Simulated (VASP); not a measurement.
# ErCl (Fm-3m) in VASP: further runs

The runs below take ErCl through single point, relaxation of cell and atoms, with PBE.

Program: VASP 6.6.1. These are calculated values, not measurements. Logs are shortened: lines on timing, memory, paths and dates and some standing lists are left out, and cuts for length are marked.

## Step 1: The cell of the first run

It takes space group Fm-3m (No. 225, cubic). The conventional cell has a = 5.531 Å, b = 5.531 Å, c = 5.531 Å, α = 90.00°, β = 90.00°, γ = 90.00°. Within 3.6 Å of Er (site symmetry m-3m) lie 6 Cl at 2.77 Å. Cl (site symmetry m-3m) has 6 Er at 2.77 Å within 3.6 Å.

The cell was built from a structure type or drawn by symmetry, and may not be a known phase.

## Step 2: Single point, PBE

The input, INCAR:

```
PREC = Accurate ; ENCUT = 500
EDIFF = 1E-6 ; ISMEAR = 0
SIGMA = 0.1 ; LREAL = F
LASPH = T ; NELM = 200
ALGO = Normal ; ISIF = 2
LWAVE = F ; LCHARG = T
GGA = PE ; LELF = T
LVHAR = T ; NBANDS = 15
GGA_COMPAT = F ; LMAXMIX = 6
```

The input, KPOINTS:

```
regular mesh
0
Gamma
  6 6 6
```

The input, POSCAR:

```
ErCl
1.0
    0.0000000000      2.7656275464      2.7656275464
    2.7656275464      0.0000000000      2.7656275464
    2.7656275464      2.7656275464      0.0000000000
Er Cl
1 1
Direct
    0.0000000000      0.0000000000      0.0000000000
    0.5000000000      0.5000000000      0.5000000000
```

Potentials or basis: VASP PAW PBE potentials, release 64 (Er_3, Cl), 4f in core.

Run with:

```bash
> cat potpaw_PBE.64/Er_3/POTCAR potpaw_PBE.64/Cl/POTCAR > POTCAR
> mpirun -np 1 vasp_std > vasp.out
```

OUTCAR:

```text
PREC = Accurate
   ENCUT = 500
   EDIFF = 1E-6
   ISMEAR = 0
   LREAL = F
   LASPH = T
   NELM = 200
   ISIF = 2
   GGA = PE

 ion  position               nearest neighbor table
   1  0.000  0.000  0.000-   2 2.77   2 2.77   2 2.77   2 2.77   2 2.77   2 2.77
   2  0.500  0.500  0.500-   1 2.77   1 2.77   1 2.77   1 2.77   1 2.77   1 2.77

  LATTYP: Found a face centered cubic cell.
 ALAT       =     5.5312550928

  Lattice vectors:

 A1 = (   0.0000000000,   2.7656275464,   2.7656275464)
 A2 = (   2.7656275464,   0.0000000000,   2.7656275464)
 A3 = (   2.7656275464,   2.7656275464,   0.0000000000)

Analysis of symmetry for initial positions (statically):
=====================================================================
 Subroutine PRICEL returns:
 Original cell was already a primitive cell.

 Routine SETGRP: Setting up the symmetry group for a
 face centered cubic supercell.

 Subroutine GETGRP returns: Found 48 space group operations
 (whereof 48 operations were pure point group operations)
 out of a pool of 48 trial point group operations.

The static configuration has the point symmetry O_h .

Analysis of symmetry for dynamics (positions and initial velocities):
=====================================================================
 Subroutine PRICEL returns:
 Original cell was already a primitive cell.

 Routine SETGRP: Setting up the symmetry group for a
 face centered cubic supercell.

 Subroutine GETGRP returns: Found 48 space group operations
 (whereof 48 operations were pure point group operations)
 out of a pool of 48 trial point group operations.

The dynamic configuration has the point symmetry O_h .

 Subroutine INISYM returns: Found 48 space group operations
 (whereof 48 operations are pure point group operations),
 and found     1 'primitive' translations

----------------------------------------------------------------------------------------

                                     Primitive cell

  volume of cell :      42.3069

  direct lattice vectors                    reciprocal lattice vectors
     0.000000000  2.765627546  2.765627546    -0.180790794  0.180790794  0.180790794
     2.765627546  0.000000000  2.765627546     0.180790794 -0.180790794  0.180790794
     2.765627546  2.765627546  0.000000000     0.180790794  0.180790794 -0.180790794

  length of vectors
     3.911187985  3.911187985  3.911187985     0.313138841  0.313138841  0.313138841

  position of ions in fractional coordinates (direct lattice)
     0.000000000  0.000000000  0.000000000
     0.500000000  0.500000000  0.500000000

  ion indices of the primitive-cell ions
   primitive index   ion index
                 1           1
                 2           2

----------------------------------------------------------------------------------------

 KPOINTS: regular mesh

Automatic generation of k-mesh.
 Grid dimensions read from file:
 generate k-points for:    6    6    6

 Generating k-lattice:

  Cartesian coordinates                     Fractional coordinates (reciprocal lattice)
    -0.030131799  0.030131799  0.030131799     0.166666667  0.000000000  0.000000000
     0.030131799 -0.030131799  0.030131799     0.000000000  0.166666667  0.000000000
     0.030131799  0.030131799 -0.030131799     0.000000000  0.000000000  0.166666667

  Length of vectors
     0.052189807  0.052189807  0.052189807

  Shift w.r.t. Gamma in fractional coordinates (k-lattice)
     0.000000000  0.000000000  0.000000000

 Subroutine IBZKPT returns following result:
 ===========================================

 Found     16 irreducible k-points:

 Following reciprocal coordinates:
            Coordinates               Weight
  0.000000  0.000000  0.000000      1.000000
  0.166667  0.000000  0.000000      8.000000
  0.333333  0.000000  0.000000      8.000000
  0.500000  0.000000  0.000000      4.000000
  0.166667  0.166667  0.000000      6.000000
  0.333333  0.166667  0.000000     24.000000
[... 8 lines left out ...]
 -0.333333  0.333333  0.166667     24.000000
 -0.333333  0.500000  0.166667     12.000000
   k-points           NKPTS =     16   k-points in BZ     NKDIM =     16   number of bands    NBANDS=     15
   number of dos      NEDOS =    301   number of ions     NIONS =      2
   total plane-waves  NPLWV =  27000
   dimension x,y,z NGX =    30 NGY =   30 NGZ =   30
   dimension x,y,z NGXF=    60 NGYF=   60 NGZF=   60
   ions per type =               1   1
   NGX,Y,Z   is equivalent  to a cutoff of  12.75, 12.75, 12.75 a.u.
   NGXF,Y,Z  is equivalent  to a cutoff of  25.50, 25.50, 25.50 a.u.
 SYSTEM =  unknown system
   PREC   = accura    normal or accurate (medium, high low for compatibility)
   ISTART =      0    job   : 0-new  1-cont  2-samecut
   ICHARG =      2    charge: 1-file 2-atom 10-const
   ISPIN  =      1    spin polarized calculation?
   LNONCOLLINEAR =      F non collinear calculations
   LSORBIT =      F    spin-orbit coupling
   LASPH  =      T    aspherical Exc in radial PAW
   ENCUT  =  500.0 eV  36.75 Ry    6.06 a.u.   7.13  7.13  7.13*2*pi/ulx,y,z
   NELM   =    200;   NELMIN=  2; NELMDL= -5     # of ELM steps
   EDIFF  = 0.1E-05   stopping-criterion for ELM
   LREAL  =      F    real-space projection
   EDIFFG = 0.1E-04   stopping-criterion for IOM
   NSW    =      0    number of steps for IOM
   IBRION =     -1    ionic relax: 0-MD 1-quasi-New 2-CG
   NFREE  =      0    steps in history (QN), initial steepest desc. (CG)
   ISIF   =      2    stress and relaxation
   ISYM   =      2    0-nonsym 1-usesym 2-fastsym
   POTIM  = 0.5000    time-step for ionic-motion
   TEBEG  =    0.0;   TEEND  =   0.0 temperature during run
   PSTRESS=    0.0 pullay stress
   NELECT =      16.0000    total number of electrons
   NUPDOWN=      -1.0000    fix difference up-down
   EMIN   =  10.00;   EMAX   =-10.00  energy-range for DOS
   EFERMI =   0.00;   METHOD = LEGACY
   ISMEAR =     0;   SIGMA  =   0.10  broadening in eV -4-tet -1-fermi 0-gaus
   EFERMI_NEDOS =   21; number of points for ismear=-14 and -15
   IALGO  =     38    algorithm
   IMIX   =      4    mixing-type and parameters
     AMIX     =   0.40;   BMIX     =  1.00
     AMIX_MAG =   1.60;   BMIX_MAG =  1.00
  volume/ion in A,a.u.               =      21.15       142.75
  Fermi-wavevector in a.u.,A,eV,Ry     =   1.183889  2.237227 19.069846  1.401594
  Thomas-Fermi vector in A             =   2.320115
   LORBIT       =      0    0 simple, 1 ext, 2 COOP (PROOUT), +10 PAW based schemes
   GGA     = PE    functional components
   LHFCALC =     F    Hartree Fock is set to
   AEXX    =    0.0000 exact exchange contribution
   IVDW    =     0    specifies the selected vdW correction
   LEPSILON=     F    determine dielectric tensor
   LRPA    =     F    only Hartree local field effects (RPA)
 non-spin polarized calculation
 Gauss-broadening in eV      SIGMA  =   0.10
  energy-cutoff  :      500.00
  volume of cell :       42.31
 maximum number of plane-waves:      1090
 NGX is ok and might be reduce to    30
   NGX = 15   NGY = 15   NGZ = 15

 number of electron      16.0000002 magnetization

 Free energy of the ion-electron system (eV)
  ---------------------------------------------------
  ext. energy  EPLUGINS =         0.00000000
  ---------------------------------------------------
  free energy    TOTEN  =        -8.05257879 eV

  energy without entropy =       -8.04039823  energy(sigma->0) =       -8.04648851

 E-fermi :   6.9859     XC(G=0): -10.5628

 val. band max:        6.9527223341   @ k =  -0.1667   0.1667   0.0000
 cond. band min:       6.9945416812   @ k =  -0.3333   0.3333   0.1667
 fundamental gap:      0.0418193470
 Fermi energy:         6.9859474627

 k-point     1 :       0.0000    0.0000    0.0000
  band No.  band energies     occupation
      1     -19.0003      2.00000
      2     -19.0003      2.00000
      3     -19.0003      2.00000
      4     -12.6884      2.00000
      5       0.1718      2.00000
      6       0.1718      2.00000
      7       0.1718      2.00000
      8       5.1589      2.00000
      9       6.3805      2.00000
     10       6.3805      2.00000
     11       6.3805      2.00000
     12       7.2685      0.00006
     13       7.2685      0.00006
     14      13.3658      0.00000
     15      19.1377      0.00000

 k-point     2 :       0.1667    0.0000    0.0000
  band No.  band energies     occupation
      1     -19.0978      2.00000
      2     -19.0063      2.00000
      3     -19.0063      2.00000
      4     -12.4917      2.00000
      5      -0.6496      2.00000
      6      -0.1528      2.00000
      7      -0.1528      2.00000
      8       6.0856      2.00000
      9       6.6489      2.00000
     10       6.8766      1.87815
     11       6.8766      1.87815
     12       8.1016      0.00000
     13       8.1017      0.00000
     14      14.5615      0.00000
     15      16.9994      0.00000

 k-point     3 :       0.3333    0.0000    0.0000
  band No.  band energies     occupation
      1     -19.2805      2.00000
      2     -19.0183      2.00000
      3     -19.0183      2.00000
      4     -12.0966      2.00000
      5      -1.8524      2.00000
      6      -0.6858      2.00000
      7      -0.6858      2.00000
      8       6.8346      1.96770
      9       8.1855      0.00000
     10       8.1855      0.00000
     11       8.3218      0.00000
     12      10.0711      0.00000
     13      10.0711      0.00000
     14      13.6625      0.00000
     15      14.6846      0.00000
[... 199 lines left out ...]
 k-point    15 :      -0.3333    0.3333    0.1667
  band No.  band energies     occupation
      1     -19.2470      2.00000
      2     -19.1318      2.00000
      3     -19.0740      2.00000
      4     -12.0912      2.00000
      5      -1.5451      2.00000
      6      -0.8601      2.00000
      7      -0.7899      2.00000
      8       6.9945      0.90326
      9       7.1449      0.02456
     10       9.4293      0.00000
     11       9.6310      0.00000
     12      10.1218      0.00000
     13      12.3426      0.00000
     14      12.5116      0.00000
     15      14.0228      0.00000

 k-point    16 :      -0.3333    0.5000    0.1667
  band No.  band energies     occupation
      1     -19.2025      2.00000
      2     -19.1311      2.00000
      3     -19.1217      2.00000
      4     -12.2003      2.00000
      5      -1.0051      2.00000
      6      -0.9491      2.00000
      7      -0.6085      2.00000
      8       5.4923      2.00000
      9       8.3465      0.00000
     10       8.6361      0.00000
     11       9.5587      0.00000
     12      10.6353      0.00000
     13      10.7415      0.00000
     14      13.3101      0.00000
     15      15.3600      0.00000

------------------------ aborting loop because EDIFF is reached ----------------------------------------

  FORCE on cell =-STRESS in cart. coord.  units (eV):
  Direction    XX          YY          ZZ          XY          YZ          ZX
  --------------------------------------------------------------------------------------
  -------------------------------------------------------------------------------------
  Total        0.0371983      0.0371983      0.0371983      0.0000000      0.0000000      0.0000000
  in kB        1.4087142      1.4087142      1.4087142      0.0000000      0.0000000      0.0000000
  external PRESSURE =       1.4087142 kB  Pullay stress =       0.0000000 kB

 VOLUME and BASIS-vectors are now :
 -----------------------------------------------------------------------------
  energy-cutoff  :      500.00
  volume of cell :       42.31
      direct lattice vectors                 reciprocal lattice vectors
     0.000000000  2.765627546  2.765627546    -0.180790794  0.180790794  0.180790794
     2.765627546  0.000000000  2.765627546     0.180790794 -0.180790794  0.180790794
     2.765627546  2.765627546  0.000000000     0.180790794  0.180790794 -0.180790794

 POSITION                                       TOTAL-FORCE (eV/Angst)
 -----------------------------------------------------------------------------------
      0.00000      0.00000      0.00000         0.000000      0.000000      0.000000
      2.76563      2.76563      2.76563        -0.000000     -0.000000      0.000000
 -----------------------------------------------------------------------------------
    total drift:                               -0.000000      0.000000      0.000000

  FREE ENERGIE OF THE ION-ELECTRON SYSTEM (eV)
  ---------------------------------------------------
  free  energy   TOTEN  =        -8.0525787909 eV

  energy  without entropy=       -8.0403982300  energy(sigma->0) =       -8.04648851
```

Run time: 9.9 s. Hardware: 1 thread of Intel Xeon Platinum 8488C (Sapphire Rapids), shared host; peak memory 0.17 GiB.

Results:

```yaml
Free_energy: -8.0526 eV
Pressure: 0.1 GPa
Band_gap_on_the_k_mesh: zero (bands 8 and 9 overlap by 1.79 eV)
```

Caveat: spin-orbit coupling is left out, which moves the levels of the heavy elements; the 4f electrons are frozen in the core, so they carry no moment and show no levels; the run has no spin polarisation. With open d or f shells a metallic result of PBE can be an artefact of self-interaction; +U or a hybrid may open a gap.

## Step 3: Single point, PBE

This run uses another cell than the first one, of 29.93 Å³/atom.

The input, INCAR:

```
SYSTEM = ErCl
PREC = Accurate ; ENCUT = 500
EDIFF = 1E-6 ; ISMEAR = 0
SIGMA = 0.1 ; LREAL = .FALSE.
LASPH = .TRUE. ; NELM = 200
ALGO = Normal ; ISIF = 2
LWAVE = .FALSE. ; LCHARG = .FALSE.
GGA = PE ; NBANDS = 15
GGA_COMPAT = .FALSE. ; LMAXMIX = 6
```

The input, KPOINTS:

```
regular mesh
0
G
  6 6 6
  0 0 0
```

The input, POSCAR:

```
ErCl
1.0
    0.0000000000      3.1048159700      3.1048159700
    3.1048159700      0.0000000000      3.1048159700
    3.1048159700      3.1048159700      0.0000000000
Er Cl
1 1
Direct
    0.0000000000      0.0000000000      0.0000000000
    0.5000000000      0.5000000000      0.5000000000
```

Potentials or basis: VASP PAW PBE potentials, release 64 (Er_3, Cl), 4f in core.

Run with:

```bash
> cat potpaw_PBE.64/Er_3/POTCAR potpaw_PBE.64/Cl/POTCAR > POTCAR
> mpirun -np 1 vasp_std > vasp.out
```

OUTCAR:

```text
SYSTEM = ErCl
   PREC = Accurate
   ENCUT = 500
   EDIFF = 1E-6
   ISMEAR = 0
   LREAL = .FALSE.
   LASPH = .TRUE.
   NELM = 200
   ISIF = 2
   GGA = PE

 ion  position               nearest neighbor table
   1  0.000  0.000  0.000-   2 3.10   2 3.10   2 3.10   2 3.10   2 3.10   2 3.10
   2  0.500  0.500  0.500-   1 3.10   1 3.10   1 3.10   1 3.10   1 3.10   1 3.10

  LATTYP: Found a face centered cubic cell.
 ALAT       =     6.2096319400

  Lattice vectors:

 A1 = (   0.0000000000,   3.1048159700,   3.1048159700)
 A2 = (   3.1048159700,   0.0000000000,   3.1048159700)
[... 463 lines left out ...]

  FORCE on cell =-STRESS in cart. coord.  units (eV):
  Direction    XX          YY          ZZ          XY          YZ          ZX
  --------------------------------------------------------------------------------------
  -------------------------------------------------------------------------------------
  Total       -3.0426789     -3.0426789     -3.0426789     -0.0000000      0.0000000      0.0000000
  in kB      -81.4383793    -81.4383793    -81.4383793     -0.0000000      0.0000000      0.0000000
  external PRESSURE =     -81.4383793 kB  Pullay stress =       0.0000000 kB

 VOLUME and BASIS-vectors are now :
 -----------------------------------------------------------------------------
  energy-cutoff  :      500.00
  volume of cell :       59.86
      direct lattice vectors                 reciprocal lattice vectors
     0.000000000  3.104815970  3.104815970    -0.161040140  0.161040140  0.161040140
     3.104815970  0.000000000  3.104815970     0.161040140 -0.161040140  0.161040140
     3.104815970  3.104815970  0.000000000     0.161040140  0.161040140 -0.161040140

 POSITION                                       TOTAL-FORCE (eV/Angst)
 -----------------------------------------------------------------------------------
      0.00000      0.00000      0.00000        -0.000000     -0.000000     -0.000000
      3.10482      3.10482      3.10482         0.000000      0.000000      0.000000
 -----------------------------------------------------------------------------------
    total drift:                                0.000000     -0.000000     -0.000000

  FREE ENERGIE OF THE ION-ELECTRON SYSTEM (eV)
  ---------------------------------------------------
  free  energy   TOTEN  =        -7.4987846348 eV

  energy  without entropy=       -7.4842094878  energy(sigma->0) =       -7.49149706
```

OSZICAR:

```text
N       E                     dE             d eps       ncg     rms          rms(c)
DAV:   1     0.677231245706E+02    0.67723E+02   -0.67255E+03   720   0.951E+02
DAV:   2    -0.324811005376E+01   -0.70971E+02   -0.64983E+02   826   0.311E+02
DAV:   3    -0.753518532922E+01   -0.42871E+01   -0.42476E+01   699   0.553E+01
DAV:   4    -0.757516110038E+01   -0.39976E-01   -0.39865E-01   576   0.477E+00
DAV:   5    -0.757807369212E+01   -0.29126E-02   -0.29105E-02   840   0.143E+00    0.134E+01
DAV:   6    -0.749140201412E+01    0.86672E-01   -0.15468E-01   771   0.397E+00    0.757E+00
DAV:   7    -0.749804711612E+01   -0.66451E-02   -0.40163E-02   837   0.255E+00    0.150E+00
DAV:   8    -0.749871262796E+01   -0.66551E-03   -0.41668E-03   667   0.447E-01    0.189E-01
DAV:   9    -0.749877331707E+01   -0.60689E-04   -0.62361E-04   774   0.174E-01    0.341E-02
DAV:  10    -0.749878316096E+01   -0.98439E-05   -0.17092E-05   737   0.342E-02    0.954E-03
DAV:  11    -0.749878471583E+01   -0.15549E-05   -0.17197E-06   615   0.174E-02    0.459E-03
DAV:  12    -0.749878463485E+01    0.80983E-07   -0.16337E-06   564   0.126E-02
   1 F= -.74987846E+01 E0= -.74914971E+01  d E =-.145751E-01
```

stdout:

```text
POSCAR found type information on POSCAR ErCl
 POSCAR found :  2 types and       2 ions
 scaLAPACK will be used
 LDA part: xc-table for (Slater+PW92), standard interpolation
 POSCAR, INCAR and KPOINTS ok, starting setup
 FFT: planning ... GRIDC
 FFT: planning ... GRID_SOFT
 FFT: planning ... GRID
 WAVECAR not read
 entering main loop
```

It took 9.2 s on 1 thread of Intel Xeon Platinum 8488C (Sapphire Rapids), shared host; peak memory 0.18 GiB.

What came out:

- Free energy: -7.4988 eV
- Pressure: -8.1 GPa
- Band gap on the k mesh: zero (bands 8 and 9 overlap by 1.19 eV)

Levels at points of the mesh, in eV from the Fermi level:
| k point | band 6 | band 7 | band 8 | band 9 | band 10 | band 11 |
| --- | --- | --- | --- | --- | --- | --- |
| (0.00, 0.00, 0.00) | -5.88 | -5.88 | -2.66 | -0.07 | -0.07 | -0.07 |
| (0.50, 0.00, 0.00) | -6.42 | -6.42 | 0.62 | 0.63 | 1.53 | 1.53 |
| (0.50, 0.50, 0.00) | -6.21 | -6.21 | -1.55 | 0.02 | 1.36 | 1.77 |

Caveat: the cell stands under tension; spin-orbit coupling is left out, which moves the levels of the heavy elements; the 4f electrons are frozen in the core, so they carry no moment and show no levels; the run has no spin polarisation. Spin polarisation is off, so any magnetic state and its effect on volume and gap are missing.

(Part 1 of 2 ends here.)

The gap in the log of VASP goes by the Fermi energy; the results here count the filled bands.